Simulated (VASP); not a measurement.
# LaS (Fm-3m) in VASP: single point with PBE+U

Aim: the single point of LaS with PBE+U.

Program: VASP 6.6.1. These are calculated values, not measurements. Logs are shortened: lines on timing, memory, paths and dates and some standing lists are left out, and cuts for length are marked.

## (1) Starting point

The structure is cubic, space group Fm-3m (No. 225). The conventional cell has a = 5.854 Å, b = 5.854 Å, c = 5.854 Å, α = 90.00°, β = 90.00°, γ = 90.00°. La (site symmetry m-3m) is surrounded by 6 S at 2.93 Å. S (site symmetry m-3m) is surrounded by 6 La at 2.93 Å.

## (2) Single point, PBE+U, non-collinear spin, zero start, spin-orbit coupling

The input, INCAR:

```
SYSTEM = LaS
PREC = Accurate
ENCUT = 520
EDIFF = 1E-6
ISMEAR = -1
SIGMA = 0.1
LREAL = .False.
LASPH = .True.
NELM = 150
ALGO = Normal
ISIF = 2
LWAVE = .False.
LCHARG = .True.
MAGMOM = 0 0 0 0 0 0
LORBIT = 11
LSORBIT = .True.
GGA_COMPAT = .False.
LORBMOM = .True.
LMAXMIX = 6
LDAU = .True.
LDAUTYPE = 2
LDAUL = 3 -1
LDAUU = 7 0
LDAUJ = 0 0
LDAUPRINT = 1
GGA = PE
LVHAR = .True.
NBANDS = 29
```

The input, KPOINTS:

```
regular mesh
0
Gamma
  6 6 6
  0 0 0
```

The input, POSCAR:

```
LaS
1.0
    0.0000000000      2.9270000000      2.9270000000
    2.9270000000      0.0000000000      2.9270000000
    2.9270000000      2.9270000000      0.0000000000
La S
1 1
Direct
    0.0000000000      0.0000000000      0.0000000000
    0.5000000000      0.5000000000      0.5000000000
```

Potentials or basis: VASP PAW PBE potentials, release 64 (La, S).

Started as:

```bash
> cat potpaw_PBE.64/La/POTCAR potpaw_PBE.64/S/POTCAR > POTCAR
> mpirun -np 1 vasp_ncl > vasp.out
```

OUTCAR:

```text
SYSTEM = LaS
   PREC = Accurate
   ENCUT = 520
   EDIFF = 1E-6
   ISMEAR = -1
   LREAL = .False.
   LASPH = .True.
   NELM = 150
   ISIF = 2
   LORBIT = 11
   LSORBIT = .True.
   GGA = PE

 ion  position               nearest neighbor table
   1  0.000  0.000  0.000-   2 2.93   2 2.93   2 2.93   2 2.93   2 2.93   2 2.93
   2  0.500  0.500  0.500-   1 2.93   1 2.93   1 2.93   1 2.93   1 2.93   1 2.93

  LATTYP: Found a face centered cubic cell.
 ALAT       =     5.8540000000

  Lattice vectors:

 A1 = (   0.0000000000,   2.9270000000,   2.9270000000)
 A2 = (   2.9270000000,   0.0000000000,   2.9270000000)
 A3 = (   2.9270000000,   2.9270000000,   0.0000000000)

Analysis of symmetry for initial positions (statically):
=====================================================================
 Subroutine PRICEL returns:
 Original cell was already a primitive cell.

 Routine SETGRP: Setting up the symmetry group for a
 face centered cubic supercell.

 Subroutine GETGRP returns: Found 48 space group operations
 (whereof 48 operations were pure point group operations)
 out of a pool of 48 trial point group operations.

The static configuration has the point symmetry O_h .

Analysis of symmetry for dynamics (positions and initial velocities):
=====================================================================
 Subroutine PRICEL returns:
 Original cell was already a primitive cell.

 Routine SETGRP: Setting up the symmetry group for a
 face centered cubic supercell.

 Subroutine GETGRP returns: Found 48 space group operations
 (whereof 48 operations were pure point group operations)
 out of a pool of 48 trial point group operations.

The dynamic configuration has the point symmetry O_h .

Analysis of structural, dynamic, and magnetic symmetry:
=====================================================================
 Subroutine PRICEL returns:
 Original cell was already a primitive cell.

 Routine SETGRP: Setting up the symmetry group for a
 face centered cubic supercell.

 Subroutine GETGRP returns: Found 48 space group operations
 (whereof 48 operations were pure point group operations)
 out of a pool of 48 trial point group operations.

The overall configuration has the point symmetry O_h .

 Subroutine INISYM returns: Found 48 space group operations
 (whereof 48 operations are pure point group operations),
 and found     1 'primitive' translations

----------------------------------------------------------------------------------------

                                     Primitive cell

  volume of cell :      50.1531

  direct lattice vectors                    reciprocal lattice vectors
     0.000000000  2.927000000  2.927000000    -0.170823369  0.170823369  0.170823369
     2.927000000  0.000000000  2.927000000     0.170823369 -0.170823369  0.170823369
     2.927000000  2.927000000  0.000000000     0.170823369  0.170823369 -0.170823369

  length of vectors
     4.139403097  4.139403097  4.139403097     0.295874754  0.295874754  0.295874754

  position of ions in fractional coordinates (direct lattice)
     0.000000000  0.000000000  0.000000000
     0.500000000  0.500000000  0.500000000

[... 170 lines left out ...]
  o =  0.0085  v =  0.1234 -0.0000  0.1039 -0.7497 -0.0001  0.0001  0.0001  0.0086 -0.0000  0.0075  0.0002 -0.2449 -0.0000  0.2914      0.0000 -0.0000  0.0001 -0.0250  0.1035  0.0000 -0.1230 -0.2826 -0.0000 -0.2383 -0.3218 -0.0088 -0.0000  0.0104

 number of electron      16.9999999 magnetization      -0.0000000      0.0000000      0.0000000

 Free energy of the ion-electron system (eV)
  ---------------------------------------------------
  ext. energy  EPLUGINS =         0.00000000
  ---------------------------------------------------
  free energy    TOTEN  =       -13.27455899 eV

  energy without entropy =      -13.25555433  energy(sigma->0) =      -13.26505666

 E-fermi :   9.2091     XC(G=0): -10.0952

 val. band max:        9.1243415908   @ k =   0.0000   0.0000   0.0000
 cond. band min:       9.2268543672   @ k =   0.1667   0.0000   0.0000
 fundamental gap:      0.1025127764
 Fermi energy:         9.2090636258

 k-point     1 :       0.0000    0.0000    0.0000
  band No.  band energies     occupation
      1     -24.4601      1.00000
      2     -24.4601      1.00000
      3      -9.5317      1.00000
      4      -9.5317      1.00000
      5      -7.1512      1.00000
      6      -7.1512      1.00000
[... 501 lines left out ...]
     28      13.5020      0.00000
     29      13.5315      0.00000

------------------------ aborting loop because EDIFF is reached ----------------------------------------

  FORCE on cell =-STRESS in cart. coord.  units (eV):
  Direction    XX          YY          ZZ          XY          YZ          ZX
  --------------------------------------------------------------------------------------
  -------------------------------------------------------------------------------------
  Total        0.9128909      0.9128909      0.9128909     -0.0000000     -0.0000000      0.0000000
  in kB       29.1629384     29.1629384     29.1629384     -0.0000000     -0.0000000      0.0000000
  external PRESSURE =      29.1629384 kB  Pullay stress =       0.0000000 kB

 VOLUME and BASIS-vectors are now :
 -----------------------------------------------------------------------------
  energy-cutoff  :      520.00
  volume of cell :       50.15
      direct lattice vectors                 reciprocal lattice vectors
     0.000000000  2.927000000  2.927000000    -0.170823369  0.170823369  0.170823369
     2.927000000  0.000000000  2.927000000     0.170823369 -0.170823369  0.170823369
     2.927000000  2.927000000  0.000000000     0.170823369  0.170823369 -0.170823369

 POSITION                                       TOTAL-FORCE (eV/Angst)
 -----------------------------------------------------------------------------------
      0.00000      0.00000      0.00000         0.000000     -0.000000     -0.000000
      2.92700      2.92700      2.92700        -0.000000      0.000000      0.000000
 -----------------------------------------------------------------------------------
    total drift:                                0.000000     -0.000000      0.000000

  FREE ENERGIE OF THE ION-ELECTRON SYSTEM (eV)
  ---------------------------------------------------
  free  energy   TOTEN  =       -13.2745589857 eV

  energy  without entropy=      -13.2555543301  energy(sigma->0) =      -13.26505666

 orbital moment (x)

 # of ion     p       d       f       tot
 ------------------------------------------------
  1         0.000  -0.000   0.000  -0.000
  2         0.000   0.000   0.000   0.000
 ------------------------------------------------
            0.000  -0.000   0.000  -0.000

 orbital moment (y)

 # of ion     p       d       f       tot
 ------------------------------------------------
  1         0.000   0.000  -0.000   0.000
  2         0.000   0.000   0.000   0.000
 ------------------------------------------------
            0.000   0.000  -0.000   0.000

 orbital moment (z)

 # of ion     p       d       f       tot
 ------------------------------------------------
  1        -0.000  -0.000  -0.000  -0.000
  2         0.000   0.000   0.000   0.000
 ------------------------------------------------
           -0.000  -0.000  -0.000  -0.000

 Spin-Orbit-Coupling matrix elements

 Ion:    1  E_soc:     -0.5842353
 l=   1
     0.0000000    -0.0959479    -0.0959479
    -0.0959479     0.0000000    -0.0959479
    -0.0959479    -0.0959479     0.0000000
 l=   2
     0.0000000    -0.0003645     0.0000000    -0.0003645    -0.0010267
    -0.0003645     0.0000000    -0.0007700    -0.0003645    -0.0002567
     0.0000000    -0.0007700     0.0000000    -0.0007700     0.0000000
    -0.0003645    -0.0003645    -0.0007700     0.0000000    -0.0002567
    -0.0010267    -0.0002567     0.0000000    -0.0002567     0.0000000
 l=   3
     0.0000000    -0.0000010     0.0000000     0.0000000     0.0000000    -0.0000036    -0.0000298
    -0.0000010     0.0000000    -0.0000017     0.0000000    -0.0000017    -0.0000028    -0.0000010
     0.0000000    -0.0000017     0.0000000    -0.0000206    -0.0000009    -0.0000066     0.0000000
     0.0000000     0.0000000    -0.0000206     0.0000000    -0.0000206     0.0000000     0.0000000
     0.0000000    -0.0000017    -0.0000009    -0.0000206     0.0000000    -0.0000066     0.0000000
    -0.0000036    -0.0000028    -0.0000066     0.0000000    -0.0000066     0.0000000    -0.0000036
    -0.0000298    -0.0000010     0.0000000     0.0000000     0.0000000    -0.0000036     0.0000000

 Ion:    2  E_soc:     -0.0024711
 l=   1
     0.0000000    -0.0004118    -0.0004118
    -0.0004118     0.0000000    -0.0004118
    -0.0004118    -0.0004118     0.0000000
 l=   2
     0.0000000     0.0000000     0.0000000     0.0000000     0.0000000
     0.0000000     0.0000000     0.0000000     0.0000000     0.0000000
     0.0000000     0.0000000     0.0000000     0.0000000     0.0000000
     0.0000000     0.0000000     0.0000000     0.0000000     0.0000000
     0.0000000     0.0000000     0.0000000     0.0000000     0.0000000
 l=   3
     0.0000000     0.0000000     0.0000000     0.0000000     0.0000000     0.0000000     0.0000000
     0.0000000     0.0000000     0.0000000     0.0000000     0.0000000     0.0000000     0.0000000
     0.0000000     0.0000000     0.0000000     0.0000000     0.0000000     0.0000000     0.0000000
     0.0000000     0.0000000     0.0000000     0.0000000     0.0000000     0.0000000     0.0000000
     0.0000000     0.0000000     0.0000000     0.0000000     0.0000000     0.0000000     0.0000000
     0.0000000     0.0000000     0.0000000     0.0000000     0.0000000     0.0000000     0.0000000
     0.0000000     0.0000000     0.0000000     0.0000000     0.0000000     0.0000000     0.0000000

 total charge

# of ion       s       p       d       f       tot
--------------------------------------------------
    1        2.009   5.659   0.793   0.070   8.532
    2        1.322   2.443   0.000   0.000   3.765
--------------------------------------------------
tot          3.331   8.102   0.793   0.070  12.297

 magnetization (x)

# of ion       s       p       d       f       tot
--------------------------------------------------
    1       -0.000   0.000   0.000   0.000  -0.000
    2       -0.000  -0.000   0.000   0.000  -0.000
--------------------------------------------------
tot         -0.000  -0.000   0.000   0.000  -0.000

 magnetization (y)

# of ion       s       p       d       f       tot
--------------------------------------------------
    1       -0.000   0.000  -0.000   0.000  -0.000
    2       -0.000  -0.000   0.000   0.000  -0.000
--------------------------------------------------
tot         -0.000  -0.000  -0.000   0.000  -0.000

 magnetization (z)

# of ion       s       p       d       f       tot
--------------------------------------------------
    1        0.000   0.000  -0.000   0.000   0.000
    2       -0.000   0.000   0.000   0.000   0.000
--------------------------------------------------
tot          0.000   0.000  -0.000   0.000   0.000
```

It took 53 s on 1 thread of Intel Xeon Platinum 8488C (Sapphire Rapids), shared host; peak memory 0.32 GiB.

Results:

```yaml
Free_energy: -13.2746 eV
Pressure: 2.9 GPa
Net_moment: 0.00 μB per cell
Valence_electrons_inside_the_program's_atomic_spheres: La 8.53; S 3.77
```

Moments on the atoms (μB; x, y, z):
```
La  0.00 0.00 0.00
S   0.00 0.00 0.00
```
